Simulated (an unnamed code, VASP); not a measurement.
# WS2 (Tungstenite): VASP beside the unnamed code

Wanted: the spread between two codes on one cell, functional and k mesh. The cell is taken from a series of runs on this material, whose earlier steps may have relaxed or scaled it; both programs get it as it stands.

Calculated with the unnamed code; plane waves, with VASP 6.6.1 beside it; single point at LDA.

## (1) The structure

It takes space group P6_3/mmc (No. 194, hexagonal). The conventional cell has a = 3.180 Å, b = 3.180 Å, c = 12.500 Å, α = 90.00°, β = 90.00°, γ = 120.00°. Nearest to W lie 6 S at 2.40 Å. Nearest to S lie 3 W at 2.40 Å. Farther neighbours and most contacts between anions are not listed.

As a file:

```cif
data_structure
_symmetry_space_group_name_H-M 'P6_3/mmc'
_symmetry_Int_Tables_number 194
_cell_length_a 3.1800
_cell_length_b 3.1800
_cell_length_c 12.5000
_cell_angle_alpha 90.000
_cell_angle_beta 90.000
_cell_angle_gamma 120.000
_cell_volume 109.47
loop_
_atom_site_label
_atom_site_type_symbol
_atom_site_symmetry_multiplicity
_atom_site_Wyckoff_symbol
_atom_site_fract_x
_atom_site_fract_y
_atom_site_fract_z
_atom_site_occupancy
W1 W 2 c 0.33333 0.66667 0.25000 1
S1 S 4 f 0.33333 0.66667 0.62603 1
```

## (2) VASP: single point, LDA

With cell and atoms fixed, the geometry can't cause a difference; cores, projectors, grids and the points listed under the comparison can.

Lines of VASP's logs that name or quote its potential files are left out.

INCAR reads:

```
SYSTEM = WS2
PREC = Accurate
ENCUT = 400
EDIFF = 1E-06
NELM = 100
ISMEAR = 0
SIGMA = 0.01
LREAL = .FALSE.
ALGO = Normal
GGA = PW92
NBANDS = 24
LASPH = .TRUE.
LORBIT = 11
LWAVE = .FALSE.
LCHARG = .FALSE.
KPAR = 2
ISIF = 2
```

POSCAR reads:

```
WS2
1.0
    3.1800000000      0.0000000000      0.0000000000
   -1.5900000000      2.7539607840      0.0000000000
    0.0000000000      0.0000000000     12.5000000000
W S
2 4
Direct
    0.3333333333      0.6666666667      0.2500000000
    0.6666666667      0.3333333333      0.7500000000
    0.3333333333      0.6666666667      0.6260344509
    0.6666666667      0.3333333333      0.1260344509
    0.3333333333      0.6666666667      0.8739655491
    0.6666666667      0.3333333333      0.3739655491
```

KPOINTS reads:

```
Automatic mesh
0
Gamma
6 6 2
0 0 0
```

Potentials, in the order of the species: W and S (LDA family, release 64).

Started as:

```console
$ mpirun -np 2 vasp_std
```

Numbers of over 12 decimals in the logs are rounded to 6 here.

The program printed:

```text
[banner, memory and clock lines left out]
running    2 mpi-ranks, on    1 nodes
 distrk:  each k-point on    1 cores,    2 groups
 distr:  one band on    1 cores,    1 groups

 POSCAR found type information on POSCAR W S
 POSCAR found :  2 types and       6 ions
|                                                                             |
|               ----> ADVICE to this user running VASP <----                  |
|                                                                             |
|     You enforced a specific xc type in the INCAR file but a different       |
|     [... a line on the potential file left out ...]
|     I HOPE YOU KNOW WHAT YOU ARE DOING!                                     |
|                                                                             |

 LDA part: xc-table for (Slater(with rela. corr.)+PW92), standard interpolation
 POSCAR, INCAR and KPOINTS ok, starting setup
 FFT: planning ... GRIDC
 FFT: planning ... GRID_SOFT
 FFT: planning ... GRID
 WAVECAR not read
 entering main loop
       N       E                     dE             d eps       ncg     rms          rms(c)
DAV:   1     0.158797397521E+03    0.15880E+03   -0.14131E+04   672   0.108E+03
DAV:   2    -0.427611777415E+02   -0.20156E+03   -0.19519E+03   928   0.242E+02
DAV:   3    -0.551917002358E+02   -0.12431E+02   -0.12360E+02   912   0.610E+01
DAV:   4    -0.554292951879E+02   -0.23759E+00   -0.23724E+00   872   0.932E+00
DAV:   5    -0.554357128889E+02   -0.64177E-02   -0.64133E-02   912   0.136E+00    0.396E+01
DAV:   6    -0.530465186191E+02    0.23892E+01   -0.10840E+01   928   0.156E+01    0.176E+01
DAV:   7    -0.527459568693E+02    0.30056E+00   -0.33020E+00   888   0.101E+01    0.847E+00
DAV:   8    -0.526034544417E+02    0.14250E+00   -0.44565E-01   896   0.406E+00    0.137E+00
DAV:   9    -0.525993699760E+02    0.40845E-02   -0.65401E-02   944   0.137E+00    0.438E-01
DAV:  10    -0.525977376545E+02    0.16323E-02   -0.12442E-02   952   0.601E-01    0.320E-01
DAV:  11    -0.525976604094E+02    0.77245E-04   -0.19544E-03   952   0.254E-01    0.835E-02
DAV:  12    -0.525975795086E+02    0.80901E-04   -0.36786E-04   968   0.115E-01    0.357E-02
DAV:  13    -0.525975792687E+02    0.23994E-06   -0.34184E-05   904   0.307E-02    0.114E-02
DAV:  14    -0.525975791403E+02    0.12841E-06   -0.13124E-06   624   0.675E-03
   1 F= -.52597579E+02 E0= -.52597579E+02  d E =-.779865E-45
```

From OUTCAR (step 2):

```text
ion  position               nearest neighbor table
   1  0.333  0.667  0.250-   4 2.40   6 2.40   4 2.40   6 2.40   4 2.40   6 2.40
   2  0.667  0.333  0.750-   3 2.40   5 2.40   3 2.40   5 2.40   3 2.40   5 2.40
   3  0.333  0.667  0.626-   2 2.40   2 2.40   2 2.40
   4  0.667  0.333  0.126-   1 2.40   1 2.40   1 2.40
   5  0.333  0.667  0.874-   2 2.40   2 2.40   2 2.40
   6  0.667  0.333  0.374-   1 2.40   1 2.40   1 2.40

  LATTYP: Found a hexagonal cell.
 ALAT       =     3.1800000000
 C/A-ratio  =     3.9308176101

 Subroutine GETGRP returns: Found 24 space group operations
 (whereof 12 operations were pure point group operations)

The static configuration has the point symmetry D_3d.
 The point group associated with its full space group is D_6h.

 Found     14 irreducible k-points:

   k-points           NKPTS =     14   k-points in BZ     NKDIM =     14   number of bands    NBANDS=     24

   dimension x,y,z NGX =    24 NGY =   24 NGZ =   84
   dimension x,y,z NGXF=    48 NGYF=   48 NGZF=  168

   ENCUT  =  400.0 eV  29.40 Ry    5.42 a.u.   5.19  5.19 20.38*2*pi/ulx,y,z

   NELECT =      36.0000    total number of electrons

 k-points in reciprocal lattice and weights: Automatic mesh
   0.00000000  0.00000000  0.00000000       0.014
   0.16666667  0.00000000  0.00000000       0.083
   0.33333333  0.00000000  0.00000000       0.083
   0.50000000  0.00000000  0.00000000       0.042
   0.16666667  0.16666667  0.00000000       0.083
   0.33333333  0.16666667  0.00000000       0.167
   0.33333333  0.33333333  0.00000000       0.028
   0.00000000  0.00000000  0.50000000       0.014
   0.16666667  0.00000000  0.50000000       0.083
[...]
0.33333333  0.16666667  0.50000000       0.167
   0.33333333  0.33333333  0.50000000       0.028

 average (electrostatic) potential at core
       1 -40.6731       2 -40.6731       3 -86.5367       4 -86.5367       5 -86.5367
       6 -86.5367

 E-fermi :   6.0628

 k-point     1 :       0.0000    0.0000    0.0000
  band No.  band energies     occupation
    ...
     14       3.6272      2.00000
     15       3.6272      2.00000
     16       4.4441      2.00000
     17       4.8350      2.00000
     18       5.9656      2.00000
     19       8.1847      0.00000
     20       8.1848      0.00000
     21       8.1923      0.00000
     22       8.1925      0.00000
     23       8.3363      0.00000
    ...

 k-point     2 :       0.1667    0.0000    0.0000
  band No.  band energies     occupation
    ...
     14       3.0330      2.00000
     15       3.6502      2.00000
     16       4.5358      2.00000
     17       4.7568      2.00000
     18       5.1428      2.00000
     19       7.5131      0.00000
     20       7.9660      0.00000
     21       8.0022      0.00000
     22       8.1570      0.00000
     23       8.1984      0.00000
    ...

 k-point     3 :       0.3333    0.0000    0.0000
  band No.  band energies     occupation
    ...
     14       3.5970      2.00000
     15       3.6921      2.00000
     16       3.7479      2.00000
     17       3.9501      2.00000
     18       4.2014      2.00000
     19       7.5897      0.00000
     20       7.7673      0.00000
     21       7.9035      0.00000
     22       8.3277      0.00000
     23       8.6586      0.00000
    ...

  Total       -3.9852165     -3.9852165     -1.6022548      0.0000000      0.0000000      0.0000000
  in kB      -58.3267289    -58.3267289    -23.4502393      0.0000000      0.0000000      0.0000000
  external PRESSURE =     -46.7012323 kB  Pullay stress =       0.0000000 kB

  energy-cutoff  :      400.00
  volume of cell :      109.47
      direct lattice vectors                 reciprocal lattice vectors
     3.180000000  0.000000000  0.000000000     0.314465409  0.181556688  0.000000000
    -1.590000000  2.753960784  0.000000000     0.000000000  0.363113377  0.000000000
     0.000000000  0.000000000 12.500000000     0.000000000  0.000000000  0.080000000

 POSITION                                       TOTAL-FORCE (eV/Angst)
 -----------------------------------------------------------------------------------
     -0.00000      1.83597      3.12500        -0.000000     -0.000000     -0.000000
      1.59000      0.91799      9.37500        -0.000000     -0.000000     -0.000000
     -0.00000      1.83597      7.82543         0.000000      0.000000      0.125762
      1.59000      0.91799      1.57543         0.000000     -0.000000      0.125762
     -0.00000      1.83597     10.92457         0.000000      0.000000     -0.125762
      1.59000      0.91799      4.67457        -0.000000      0.000000     -0.125762
 -----------------------------------------------------------------------------------
    total drift:                               -0.000000      0.000000     -0.000000

  FREE ENERGIE OF THE ION-ELECTRON SYSTEM (eV)
  ---------------------------------------------------
  free  energy   TOTEN  =       -52.5975791403 eV

  energy  without entropy=      -52.5975791403  energy(sigma->0) =      -52.59757914

 total charge
# of ion       s       p       d       tot
------------------------------------------
    1        0.566   0.708   4.293   5.567
    2        0.566   0.708   4.293   5.567
    3        1.358   2.350   0.000   3.708
    4        1.358   2.350   0.000   3.708
    5        1.358   2.350   0.000   3.708
    6        1.358   2.350   0.000   3.708
--------------------------------------------------
tot          6.562  10.817   8.586  25.965

[... 3 further parts left out ...]
```

The run ends at a pressure of -4.67 GPa, with forces up to 0.13 eV/Å.

## (3) the unnamed code: single point, LDA

The unnamed code runs on its default PAW (the set named soft_2) files.

The same cell, functional (in two slightly different forms), mesh and smearing now go to the unnamed code, which takes its cutoff from its data sets.

input.yaml reads:

```yaml
crystal:
  lattice:
    - [3.18, 0.0, 0.0]
    - [-1.59, 2.753960784, 0.0]
    - [0.0, 0.0, 12.5]
  atoms:
    - { symbol: W, position: [0.3333333333, 0.6666666667, 0.25] }
    - { symbol: W, position: [0.6666666667, 0.3333333333, 0.75] }
    - { symbol: S, position: [0.3333333333, 0.6666666667, 0.6260344509] }
    - { symbol: S, position: [0.6666666667, 0.3333333333, 0.1260344509] }
    - { symbol: S, position: [0.3333333333, 0.6666666667, 0.8739655491] }
    - { symbol: S, position: [0.6666666667, 0.3333333333, 0.3739655491] }
hamiltonian:
  xc: lda
  pseudopotentials: { kind: paw }
kpoints:
  mp_grid: { grid: [6, 6, 2] }
  band_path:
    path:
      - [0.0, 0.0, 0.0]
      - [0.13636, 0.0, 0.0]
      - [0.31818, 0.0, 0.0]
      - [0.5, 0.0, 0.0]
      - [0.4697, 0.06061, 0.0]
      - [0.40909, 0.18182, 0.0]
      - [0.34848, 0.30303, 0.0]
      - [0.30303, 0.30303, 0.0]
      - [0.18182, 0.18182, 0.0]
      - [0.06061, 0.06061, 0.0]
      - [0.0, 0.0, 0.0]
      - [0.0, 0.0, 0.18182]
      - [0.0, 0.0, 0.36364]
      - [0.0, 0.0, 0.5]
      - [0.13636, 0.0, 0.5]
      - [0.31818, 0.0, 0.5]
      - [0.5, 0.0, 0.5]
      - [0.4697, 0.06061, 0.5]
      - [0.40909, 0.18182, 0.5]
      - [0.34848, 0.30303, 0.5]
      - [0.30303, 0.30303, 0.5]
      - [0.18182, 0.18182, 0.5]
      - [0.06061, 0.06061, 0.5]
      - [0.5, 0.0, 0.5]
      - [0.5, 0.0, 0.31818]
      - [0.5, 0.0, 0.13636]
      - [0.5, 0.0, 0.0]
      - [0.33333, 0.33333, 0.13636]
      - [0.33333, 0.33333, 0.31818]
      - [0.33333, 0.33333, 0.5]
    npoints: 1
scf:
  occupations: { method: gaussian, width: 0.01 }
  n_extra_bands: 9
output:
  forces: true
  stress: true
  eigenvalues: true
```

Started as:

```console
$ dft run input.yaml --threads 4 --pin off --max-ram 9216MiB --backend cpu --events-out ev --progress --plain --runs-dir out
```

The program printed:

```text
scf.n_extra_bands = 9 over 26 filled bands (N_el = 52.0): the run solves 35 bands
Engine: dft, aarch64-unknown-linux-gnu
Pseudopotentials: kind: paw
Pseudopotential: W, paw, valence charge 14, recommended cutoff 420 eV (normal), W.paw
Pseudopotential: S, paw, valence charge 6, recommended cutoff 420 eV (normal), S.paw
Functional definition: SPW92
  exchange = slater_x
  correlation = pw_c
Crystal: 6 atoms, lattice volume = 109.470 Å³
Basis set: ecut = 420 eV, 2129 PW (Γ)
Bands: 35, of which v1, the nominal top of the filled ones, is band 26 counted from 1 (25 counted from 0)
Symmetry: 24 space group operations
Space group: P63/mmc (ITA 194), of the structure as read, at distance tolerance 4.8e-5 Å
k-points: 14 of 72
Non-local potential: W, projectors of the file, l = 0: 3, l = 1: 2, l = 2: 2, l = 3: 1
Non-local potential: S, projectors of the file, l = 0: 2, l = 1: 2, l = 2: 2
PAW form: soft (Blöchl's): semilocal exchange-correlation on the pseudo side does not see the compensation charge
PAW frozen core: W, regenerated for the run's functional, and the local potential with it (the file was generated under x = pbe(κ = 0.804, μ = 0.219515), c = pbe(β = 0.066725))
PAW frozen core: S, regenerated for the run's functional, and the local potential with it (the file was generated under x = pbe(κ = 0.804, μ = 0.219515), c = pbe(β = 0.066725))
PAW one-centre angular grid: W, 590 points (default); XC on 64 Gauss nodes
PAW one-centre angular grid: S, 110 points (default); XC on 64 Gauss nodes
Initial density: superposition of atomic densities (neutral atoms: chi_scale 0, normalization atom), corrected by the library's trained network
Initial wavefunctions: pseudopotential atomic-orbital guess
Functional: x = slater, c = lda
SCF iter   1: F=—  HF=-23743.332333 eV  |F-HF|=—  |Δ(HF+E_count)|=         —  Δρ=1.00e-2  dr2=1.81e-1  ethr=1.77e-3  ⟨swp⟩=6.5  Hψ=2286  notcnv=0
preconditioner: auto → Resta (q_TF=auto, 2.410 Å⁻¹)  ε∞=6.6  [insulator: Δε(μ)=0.964 eV  Ē_g=9.031 eV  σ=0.010 eV  W_gap=1.00  n_scr=26 (ndim 8)  ℏωp=21.3 eV  f_vac=0.027  D(μ)=0.00/eV (n_scr^D=0)  ε∞_Penn≈6.6]
SCF iter   2: F=—  HF=-23743.304515 eV  |F-HF|=—  |Δ(HF+E_count)|=   2.78e-2  Δρ=3.95e-3  dr2=8.45e-3  ethr=3.49e-4  ⟨swp⟩=2.2  Hψ=733  notcnv=0  defer=22
SCF iter   3: F=—  HF=-23743.303834 eV  |F-HF|=—  |Δ(HF+E_count)|=   6.81e-4  Δρ=2.22e-3  dr2=2.47e-3  ethr=1.63e-5  ⟨swp⟩=2.1  Hψ=717  notcnv=0  defer=22
SCF iter   4: F=—  HF=-23743.303811 eV  |F-HF|=—  |Δ(HF+E_count)|=   2.30e-5  Δρ=5.77e-4  dr2=2.31e-4  ethr=4.75e-6  ⟨swp⟩=1.4  Hψ=476  notcnv=0  defer=22
SCF iter   5: F=—  HF=-23743.303798 eV  |F-HF|=—  |Δ(HF+E_count)|=   1.29e-5  Δρ=8.11e-5  dr2=1.31e-5  ethr=4.43e-7  ⟨swp⟩=2.4  Hψ=728  notcnv=0  defer=22
SCF iter   6: F=—  HF=-23743.303800 eV  |F-HF|=—  |Δ(HF+E_count)|=   1.90e-6  Δρ=1.16e-5  dr2=2.48e-7  ethr=2.51e-8  ⟨swp⟩=2.1  Hψ=631  notcnv=0  defer=22
SCF iter   7: F=-23743.303800 eV  HF=-23743.303800 eV  |F-HF|=1.17e-9  |Δ(HF+E_count)|=   6.54e-8  Δρ=2.56e-6  dr2=8.32e-9  ethr=1.92e-10  ⟨swp⟩=10.4  Hψ=2022  notcnv=0
SCF 1 converged in 7 iterations: F = -23743.303800 eV  dr2 = 8.32e-9
  greatest PAW one-centre occupation: 1.000 electrons in one spin orbital (limit 2), on the W atom at site 1 (counted from 0), in its partial waves of l = 0
NSCF: frozen V_eff on 30 k-points
SCF converged after 7 iterations
Free energy (F): -23743.303800 eV
Harris-Foulkes:  -23743.303800 eV  (|F-HF|=1.17e-9)
Internal energy: -23743.303800 eV  (E = F + TS)
E sigma→0 (E₀):  -23743.303800 eV
Fermi energy:    11.517517 eV
--- Per-component energies (eV) ---
  E_band       = -409.648368
  E_kinetic    = 1335.044806
  E_local      = -3698.426443  (includes V_loc(G=0)·N_el)
  E_nonlocal   = 130.348102
  E_hartree    = 1469.025645
  E_xc         = -917.396340
  E_vxc        = -831.761582  (∫ρ·V_xc dr)
  E_paw        = -18894.645661  (= ΣΔE_a)
  E_vpaw       = -282.903016  (= ΣTr[D̂ρ^β])
  E_aug_tail   = -0.000130  (compensation charges beyond the density's cutoff)
  E_ewald      = -3168.432875
  E_core_change = 1.179096  (= ΣΔE_core)
  E_smearing   = -0.000000  (= −TS)
  E_closure    = 0.000000  (closes the sum)
  Σ components = -23743.303800   (vs F -23743.303800, Δ=0.00e0)
--- Forces (eV/Å), atoms counted from 1 ---
  atom   1  W     -0.00000000     0.00000000    -0.00000000
  atom   2  W      0.00000000    -0.00000000     0.00000000
  atom   3  S     -0.00000000     0.00000000     0.09554465
  atom   4  S     -0.00000000    -0.00000000     0.09554465
  atom   5  S      0.00000000     0.00000000    -0.09554465
  atom   6  S      0.00000000    -0.00000000    -0.09554465
  max |Σ_I F_I| component: 1.85e-17 eV/Å
--- Stress (GPa, compression-positive) ---
       -5.426825       0.000000       0.000000
        0.000000      -5.426825      -0.000000
        0.000000      -0.000000      -2.028478
  P = ⅓ Tr σ = -4.2940 GPa (-42.940 kbar)
--- Band table (eV; the first three rows and the last of 14) ---
  k-point 0: bands = [... 22 lower, 8.6709, 9.4796, 9.8910, 11.0283, 13.2226, 13.2226, 13.2284, 13.2284, ... 5 higher]
  k-point 1: bands = [... 22 lower, 8.6510, 8.6510, 10.7197, 10.7197, 13.2205, 13.2205, 13.2205, 13.2205, ... 5 higher]
  k-point 2: bands = [... 22 lower, 8.6920, 9.5798, 9.8129, 10.1994, 12.5533, 13.0109, 13.0432, 13.2013, ... 5 higher]
  k-point 13: bands = [... 22 lower, 8.0228, 8.0228, 10.2931, 10.2931, 12.0712, 12.0712, 13.6073, 13.6073, ... 5 higher]
```

The job ended after 1.6 s (4 threads of Arm Neoverse V1, shared host; peak memory 0.41 GiB).

The column dr2 measures how far the density is from self-consistency, as an energy; F and HF (Harris–Foulkes) agree once it is small.

## (4) Comparison

Known differences besides the PAW data sets themselves: the data sets hold 52 valence electrons in the unnamed code (default PAW (the set named soft_2) files) and 36 in VASP; the cutoff is 420 eV in the unnamed code and 400 eV in VASP; the unnamed code makes its cores anew for this functional, VASP keeps those of its LDA data sets. Total energies have different zeros and are not compared.

Both answers:

```tsv
quantity	unnamed code	VASP	difference
pressure (GPa)	-4.29	-4.67	+0.38
gap on the k mesh (eV)	0.979	0.996	-0.018
```

Forces (eV/Å; atoms numbered as in POSCAR):

```tsv
atom	unnamed code x, y, z	VASP x, y, z
W1	0.000, 0.000, 0.000	0.000, 0.000, 0.000
W2	0.000, 0.000, 0.000	0.000, 0.000, 0.000
S3	0.000, 0.000, 0.096	0.000, 0.000, 0.126
S4	0.000, 0.000, 0.096	0.000, 0.000, 0.126
S5	0.000, 0.000, -0.096	0.000, 0.000, -0.126
S6	0.000, 0.000, -0.096	0.000, 0.000, -0.126
```

The forces differ by 14 meV/Å r.m.s., which is 24.0 % of the r.m.s. force of 0.06 eV/Å (both taken over all components).

## (5) Further runs

The difference is large enough to ask for its cause, so further runs change the set-up of one program at a time, as the table lists.

```tsv
run	r.m.s. force difference (meV/Å)
as above	14
VASP with GGA = CA, the Perdew-Zunger form of LDA	4.8
VASP with the data sets W and S_h, a cutoff of 650 eV and GGA = CA, the Perdew-Zunger form of LDA	7.5
```

## (6) Summary of results

| Quantity | Value |
| --- | --- |
| r.m.s. force difference (single point, LDA) | 14 meV/Å |

**Reading.** The r.m.s. force difference is 14 meV/Å (single point, LDA), beyond the 12 meV/Å picked in this series as the mark of a large difference. For single point, LDA: with VASP with GGA = CA, the Perdew-Zunger form of LDA the r.m.s. force difference shrinks in size, from 14 to 4.8 meV/Å. How closely two codes agree says nothing of how well the functional describes the real material.

[Lines on the potential files, build, host, timing and source positions are cut from VASP's logs without a mark.]

[Logs are printed without paths, hosts, clocks, repeated set-up lines and the standing remarks that a program may print on its own settings, such as how far it seeks lower states.]

[Hosts, paths, dates, database ids (printed as entryN), source tags and the programs' standing remarks are cut or masked in the printed files.]
